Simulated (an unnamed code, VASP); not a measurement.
# MgTe2Pb: VASP beside the unnamed code, part 2 of 2

Wanted: the spread between two codes on one cell, functional and k mesh. The cell is invented: As first built, before any earlier steps moved the atoms (in the runner's words): it takes the MgCdTe2 structure with some of its atoms replaced by other elements, volume scaled by an estimate. It may not be a known or stable phase. The cell is taken from a series of VASP runs on this material, whose earlier steps may have relaxed, scaled or displaced it; both programs get it as it stands. Other levels of theory on this material are compared in a session of their own.

VASP 6.6.1 and the unnamed code.

So far. Step 3 (VASP: band structure, r2SCAN): The run ends at a pressure of -0.54 GPa, with forces up to 0.040 eV/Å.

## (5) the unnamed code: band structure, r2SCAN, spin-orbit coupling

Level of this step: the unnamed code beside VASP: Kohn-Sham DFT, plane waves, r2SCAN, spin-orbit coupling (unnamed code).

The same path points are solved in both programs, so levels can be compared one by one.

The cell is taken from a series of VASP runs on this material, whose earlier steps may have relaxed, scaled or displaced it; both programs get it as it stands.

The input, input.yaml:

```yaml
crystal:
  lattice:
    - [4.8556872069, 0.0, 0.0]
    - [0.0, 4.8556872069, 0.0]
    - [0.0, 0.0, 6.9888935447]
  atoms:
    - { symbol: Pb, position: [0.0, 0.0, 0.0] }
    - { symbol: Te, position: [0.0, 0.5, 0.2884569215] }
    - { symbol: Te, position: [0.5, 0.0, 0.7115430785] }
    - { symbol: Mg, position: [0.5, 0.5, 0.5] }
hamiltonian:
  xc: r2scan
  pseudopotentials: { kind: paw_fr }
magnetization:
  noncollinear: true
  spin_orbit: true
kpoints:
  mp_grid: { grid: [3, 3, 3] }
  band_path:
    path:
      - [0.0, 0.0, 0.0]
      - [0.0, 0.13333, 0.0]
      - [0.0, 0.3, 0.0]
      - [0.0, 0.46667, 0.0]
      - [0.1, 0.5, 0.0]
      - [0.26667, 0.5, 0.0]
      - [0.43333, 0.5, 0.0]
      - [0.46667, 0.5, 0.0]
      - [0.43333, 0.43333, 0.0]
      - [0.26667, 0.26667, 0.0]
      - [0.1, 0.1, 0.0]
      - [0.0, 0.0, 0.03333]
      - [0.0, 0.0, 0.2]
      - [0.0, 0.0, 0.36667]
      - [0.0, 0.0, 0.5]
      - [0.0, 0.16667, 0.5]
      - [0.0, 0.3, 0.5]
      - [0.0, 0.46667, 0.5]
      - [0.1, 0.5, 0.5]
      - [0.26667, 0.5, 0.5]
      - [0.43333, 0.5, 0.5]
      - [0.5, 0.5, 0.5]
      - [0.43333, 0.43333, 0.5]
      - [0.26667, 0.26667, 0.5]
      - [0.1, 0.1, 0.5]
      - [0.0, 0.5, 0.03333]
      - [0.0, 0.5, 0.2]
      - [0.0, 0.5, 0.36667]
      - [0.5, 0.5, 0.0]
      - [0.5, 0.5, 0.16667]
      - [0.5, 0.5, 0.33333]
      - [0.5, 0.5, 0.5]
    npoints: 1
scf:
  occupations: { method: gaussian, width: 0.02 }
  n_extra_bands: 16
output:
  forces: true
  stress: true
  eigenvalues: true
```

Run with:

```bash
$ dft run input.yaml --threads 2 --pin off --max-ram 4608MiB --backend cpu --events-out ev --progress --plain --runs-dir out
```

Numbers of over 12 decimals in the logs are rounded to 6 here.

Output:

```text
[...]
non-collinear run that drives no moment, with spin-orbit: no starting moment large enough to seed its density (crystal.atoms[].spin), no starting occupations that ask for one, no magnetisation constraint and no magnetic field, so the semilocal B_xc is pinned to zero
Crystal: 4 atoms, lattice volume = 164.782 Å³
[...]
k-point 0: bands = [... 52 lower, 3.6855, 3.6855, 3.8955, 3.8955, 6.1828, 6.1828, 7.0255, 7.0255, ... 12 higher]
  k-point 1: bands = [... 52 lower, 3.3922, 3.3922, 4.2824, 4.2824, 6.1309, 6.1309, 7.4336, 7.4336, ... 12 higher]
  k-point 2: bands = [... 52 lower, 3.3943, 3.4343, 4.5491, 4.5630, 6.5040, 6.9742, 7.1552, 7.7051, ... 12 higher]
  k-point 5: bands = [... 52 lower, 2.8052, 2.9889, 4.4323, 4.6460, 6.4763, 6.7627, 7.2968, 7.4068, ... 12 higher]
[key lines of the parts left out:]
SCF converged after 9 iterations
Magnetization: |M| = 0.0000 μB,  M = (+0.0000, +0.0000, +0.0000) μB
Free energy (F): -27783.038854 eV
Fermi energy:    5.388532 eV
P = ⅓ Tr σ = -0.6322 GPa (-6.322 kbar)
```

The job ended after 2.4 min (2 threads of Arm Neoverse N1, shared host; peak memory 1.3 GiB).

## (6) VASP: band structure, r2SCAN, spin-orbit coupling

The same cell, functional, mesh and smearing now go to VASP, with its own data sets and cutoff.

The input, INCAR:

```
SYSTEM = MgTe2Pb
PREC = Accurate
ENCUT = 400
EDIFF = 1E-06
NELM = 100
ISMEAR = 0
SIGMA = 0.02
LREAL = .FALSE.
ALGO = Normal
METAGGA = R2SCAN
LASPH = .TRUE.
LNONCOLLINEAR = .TRUE.
MAGMOM = 0 0 0 0 0 0 0 0 0 0 0 0
NBANDS = 40
GGA_COMPAT = .FALSE.
LSORBIT = .TRUE.
LORBIT = 11
LWAVE = .FALSE.
LCHARG = .FALSE.
KPAR = 2
NCORE = 2
```

The input, POSCAR:

```
MgTe2Pb
1.0
    4.8556872069      0.0000000000      0.0000000000
    0.0000000000      4.8556872069      0.0000000000
    0.0000000000      0.0000000000      6.9888935447
Pb Te Mg
1 2 1
Direct
    0.0000000000      0.0000000000      0.0000000000
    0.0000000000      0.5000000000      0.2884569215
    0.5000000000      0.0000000000      0.7115430785
    0.5000000000      0.5000000000      0.5000000000
```

The input, KPOINTS:

```
Automatic mesh
0
Gamma
3 3 3
0 0 0
```

The input, KPOINTS_OPT:

```
Line mode
16
Line-mode
Reciprocal
  0.00000000   0.00000000   0.00000000 GAMMA
  0.00000000   0.50000000   0.00000000 X

  0.00000000   0.50000000   0.00000000 X
  0.50000000   0.50000000   0.00000000 M

  0.50000000   0.50000000   0.00000000 M
  0.00000000   0.00000000   0.00000000 GAMMA

  0.00000000   0.00000000   0.00000000 GAMMA
  0.00000000   0.00000000   0.50000000 Z

  0.00000000   0.00000000   0.50000000 Z
  0.00000000   0.50000000   0.50000000 R

  0.00000000   0.50000000   0.50000000 R
  0.50000000   0.50000000   0.50000000 A

  0.50000000   0.50000000   0.50000000 A
  0.00000000   0.00000000   0.50000000 Z

  0.00000000   0.50000000   0.00000000 X
  0.00000000   0.50000000   0.50000000 R

  0.50000000   0.50000000   0.00000000 M
  0.50000000   0.50000000   0.50000000 A
```

Potentials, in the order of the species: Pb_d, Te and Mg (PBE family, release 64).

Run with:

```bash
$ mpirun -np 4 vasp_ncl
```

Output:

```text
[banner, memory and clock lines left out]
running    4 mpi-ranks, on    1 nodes
[...]
[... a notice as in an earlier step ...]

 LDA part: xc-table for (None), standard interpolation
 POSCAR, INCAR and KPOINTS ok, starting setup
[...]
entering main loop
       N       E                     dE             d eps       ncg     rms          rms(c)
DAV:   1     0.990433129980E+02    0.99043E+02   -0.97095E+03   560   0.985E+02
DAV:   2    -0.979443263192E+02   -0.19699E+03   -0.18945E+03   640   0.277E+02
DAV:   3    -0.119180962432E+03   -0.21237E+02   -0.21021E+02   728   0.108E+02
DAV:   4    -0.120043825302E+03   -0.86286E+00   -0.86209E+00   688   0.289E+01
[...]
DAV:  12    -0.114368754517E+03   -0.82552E-04   -0.66040E-05   656   0.709E-02    0.485E-02
DAV:  13    -0.114368790235E+03   -0.35719E-04   -0.52239E-05   624   0.558E-02    0.149E-02
DAV:  14    -0.114368789894E+03    0.34140E-06   -0.57572E-06   696   0.256E-02
   1 F= -.11436879E+03 E0= -.11436879E+03  d E =-.215119E-23  mag=    -0.0000    -0.0000     0.0000
 Start KPOINTS_OPT (optional k-point list driver)
k-point batch [1-7\144]
       N       E                     dE             ncg
DAV:   1     0.292657730795E+03    0.56909E+02      560
DAV:   2    -0.112621393342E+04   -0.14189E+04      656
DAV:   3    -0.127285884049E+04   -0.14664E+03      672
DAV:   4    -0.127915024330E+04   -0.62914E+01      728
DAV:   5    -0.127939730755E+04   -0.24706E+00      760
DAV:   6    -0.127940956335E+04   -0.12256E-01      816
DAV:   7    -0.127940968102E+04   -0.11767E-03      752
DAV:   8    -0.127940968558E+04   -0.45586E-05      736
DAV:   9    -0.127940968565E+04   -0.64974E-07      432
[...]
k-point batch [141-144\144]
       N       E                     dE             ncg
DAV:   1     0.216775913491E+04   -0.27918E+04      320
DAV:   2     0.141253241487E+04   -0.75523E+03      384
DAV:   3     0.133659315123E+04   -0.75939E+02      384
DAV:   4     0.133374295142E+04   -0.28502E+01      416
DAV:   5     0.133362129131E+04   -0.12166E+00      448
DAV:   6     0.133361859375E+04   -0.26976E-02      448
DAV:   7     0.133361853938E+04   -0.54376E-04      464
DAV:   8     0.133361853824E+04   -0.11409E-05      432
DAV:   9     0.133361853821E+04   -0.25602E-07      232
```

Hardware: 4 MPI ranks of Intel Xeon 6975P-C (Granite Rapids), shared host.

From OUTCAR (step 6):

```text
  Total       -0.6362336     -0.6362336     -0.7279975      0.0000000      0.0000000      0.0000000
  in kB       -6.1861061     -6.1861061     -7.0783270      0.0000000      0.0000000      0.0000000
  external PRESSURE =      -6.4835131 kB  Pullay stress =       0.0000000 kB

 POSITION                                       TOTAL-FORCE (eV/Angst)
 -----------------------------------------------------------------------------------
      0.00000      0.00000      0.00000        -0.000000      0.000000      0.000000
      0.00000      2.42784      2.01599        -0.000000      0.000000     -0.009647
      2.42784      0.00000      4.97290         0.000000      0.000000      0.009647
      2.42784      2.42784      3.49445         0.000000     -0.000000      0.000000
 -----------------------------------------------------------------------------------
    total drift:                               -0.000000      0.000000     -0.000000

  FREE ENERGIE OF THE ION-ELECTRON SYSTEM (eV)
  ---------------------------------------------------
  free  energy   TOTEN  =      -114.3687898940 eV

  energy  without entropy=     -114.3687898940  energy(sigma->0) =     -114.36878989

 magnetization (x)
# of ion       s       p       d       tot
------------------------------------------
    1        0.000   0.000   0.000   0.000
    2        0.000   0.000   0.000   0.000
    3        0.000   0.000   0.000   0.000
    4        0.000   0.000  -0.000  -0.000
--------------------------------------------------
tot          0.000   0.000  -0.000   0.000

 magnetization (y)
# of ion       s       p       d       tot
------------------------------------------
    1        0.000   0.000   0.000   0.000
    2        0.000   0.000   0.000   0.000
    3        0.000  -0.000  -0.000  -0.000
    4        0.000   0.000   0.000   0.000
--------------------------------------------------
tot          0.000  -0.000  -0.000  -0.000

 magnetization (z)
# of ion       s       p       d       tot
------------------------------------------
    1        0.000   0.000   0.000   0.000
    2       -0.000   0.000   0.000   0.000
    3       -0.000   0.000   0.000   0.000
    4        0.000   0.000  -0.000  -0.000
--------------------------------------------------
tot         -0.000   0.000  -0.000   0.000

[... 1 part as in an earlier step ...]

[... 2 further parts left out ...]
[key lines of the parts left out:]
E-fermi :   2.5340
```

The run ends at a pressure of -0.65 GPa, with forces up to 0.0096 eV/Å.

## (7) Comparison

What differs besides the data sets and the points named for the pairs above, as far as they apply: spin-orbit coupling enters by fully relativistic files in the unnamed code and inside the spheres in VASP; the data sets hold 56 valence electrons in the unnamed code (fully relativistic PAW (standard-fr) files) and 28 in VASP. Total energies have different zeros and are not compared.

Both answers:

```csv
quantity,unnamed code,VASP,difference
pressure (GPa),-0.63,-0.65,+0.02
gap over the path points (eV),0.821,0.854,-0.033
```

Levels at points of the path, from each program's valence-band top (eV; 8 filled, then empty):

```csv
k (reciprocal lattice),unnamed code,VASP
0.000 0.000 0.000,-2.15 -2.15 -1.95 -1.95 -1.34 -1.34 -1.13 -1.13 1.16 1.16 2.00 2.00 2.13 2.13,-2.12 -2.12 -1.96 -1.96 -1.34 -1.34 -1.13 -1.13 1.24 1.24 1.98 1.98 2.13 2.13
0.000 0.133 0.000,-2.58 -2.44 -2.03 -1.95 -1.39 -1.31 -0.94 -0.92 1.17 1.45 1.98 2.18 2.31 2.45,-2.56 -2.44 -2.02 -1.93 -1.39 -1.31 -0.93 -0.92 1.25 1.54 1.98 2.16 2.30 2.44
0.000 0.300 0.000,-2.52 -2.48 -2.31 -2.29 -1.58 -1.53 -0.54 -0.52 1.41 1.90 2.07 2.61 2.74 2.79,-2.51 -2.45 -2.31 -2.29 -1.57 -1.52 -0.53 -0.52 1.48 2.00 2.06 2.61 2.73 2.77
0.000 0.467 0.000,-2.95 -2.94 -2.03 -2.01 -1.87 -1.85 -0.33 -0.33 1.80 1.92 2.52 2.73 2.99 3.05,-2.94 -2.91 -2.02 -2.00 -1.87 -1.85 -0.32 -0.32 1.88 2.02 2.50 2.71 2.97 3.02
0.100 0.500 0.000,-2.98 -2.94 -2.12 -2.07 -2.07 -2.05 -0.42 -0.19 1.53 2.06 2.52 2.71 2.86 3.14,-2.96 -2.92 -2.11 -2.07 -2.06 -2.05 -0.41 -0.19 1.63 2.13 2.50 2.69 2.85 3.12
0.267 0.500 0.000,-2.99 -2.86 -2.58 -2.55 -2.35 -2.33 -0.82 -0.56 1.14 1.50 1.85 1.91 3.63 3.73,-2.96 -2.85 -2.57 -2.56 -2.35 -2.33 -0.82 -0.56 1.21 1.53 1.83 1.89 3.63 3.71
0.433 0.500 0.000,-2.88 -2.84 -2.78 -2.77 -2.36 -2.35 -1.26 -1.17 0.83 0.93 1.32 1.33 3.13 3.14,-2.88 -2.83 -2.78 -2.76 -2.36 -2.35 -1.27 -1.17 0.87 0.96 1.30 1.31 3.10 3.12
0.467 0.500 0.000,-2.85 -2.84 -2.80 -2.80 -2.35 -2.35 -1.29 -1.24 0.82 0.87 1.28 1.29 3.08 3.09,-2.85 -2.83 -2.80 -2.79 -2.35 -2.35 -1.29 -1.24 0.85 0.90 1.26 1.27 3.06 3.07
0.433 0.433 0.000,-2.95 -2.79 -2.77 -2.75 -2.36 -2.35 -1.22 -1.10 0.86 0.98 1.39 1.39 3.18 3.20,-2.93 -2.79 -2.75 -2.75 -2.36 -2.36 -1.22 -1.10 0.90 1.00 1.37 1.37 3.16 3.18
0.267 0.267 0.000,-3.06 -2.90 -2.35 -2.32 -2.15 -2.08 -0.64 -0.44 1.28 1.38 2.41 2.45 3.23 3.51,-3.04 -2.90 -2.35 -2.32 -2.14 -2.08 -0.64 -0.44 1.33 1.41 2.42 2.46 3.24 3.50
```

At this near-relaxed geometry the largest component of a force difference is 15 meV/Å. Among the levels compared at these points, filled levels agree within 37 meV and empty ones within 99 meV. The unnamed code's pressure holds a Pulay correction of 0.01 GPa; VASP's holds none.

## (8) Outcome

- difference in gap over the path points (band structure, r2SCAN): 0.0048 eV
- difference in gap over the path points (band structure, r2SCAN, spin-orbit coupling): -0.033 eV
- r.m.s. force difference (band structure, r2SCAN, spin-orbit coupling): 6.2 meV/Å

In words: The r.m.s. force difference is 6.2 meV/Å (band structure, r2SCAN, spin-orbit coupling), within the 12 meV/Å picked in this series as the mark of a large difference. 3 further runs of this series are not shown here. How closely two codes agree says nothing of how well the functional describes the real material.

[Lines on the potential files, build, host, timing and source positions are cut from VASP's logs without a mark.]

[Logs are printed without paths, hosts, clocks, repeated set-up lines and the standing remarks that a program may print on its own settings, such as how far it seeks lower states.]

[Hosts, paths, dates, database ids (printed as entryN), source tags and the programs' standing remarks are cut or masked in the printed files.]
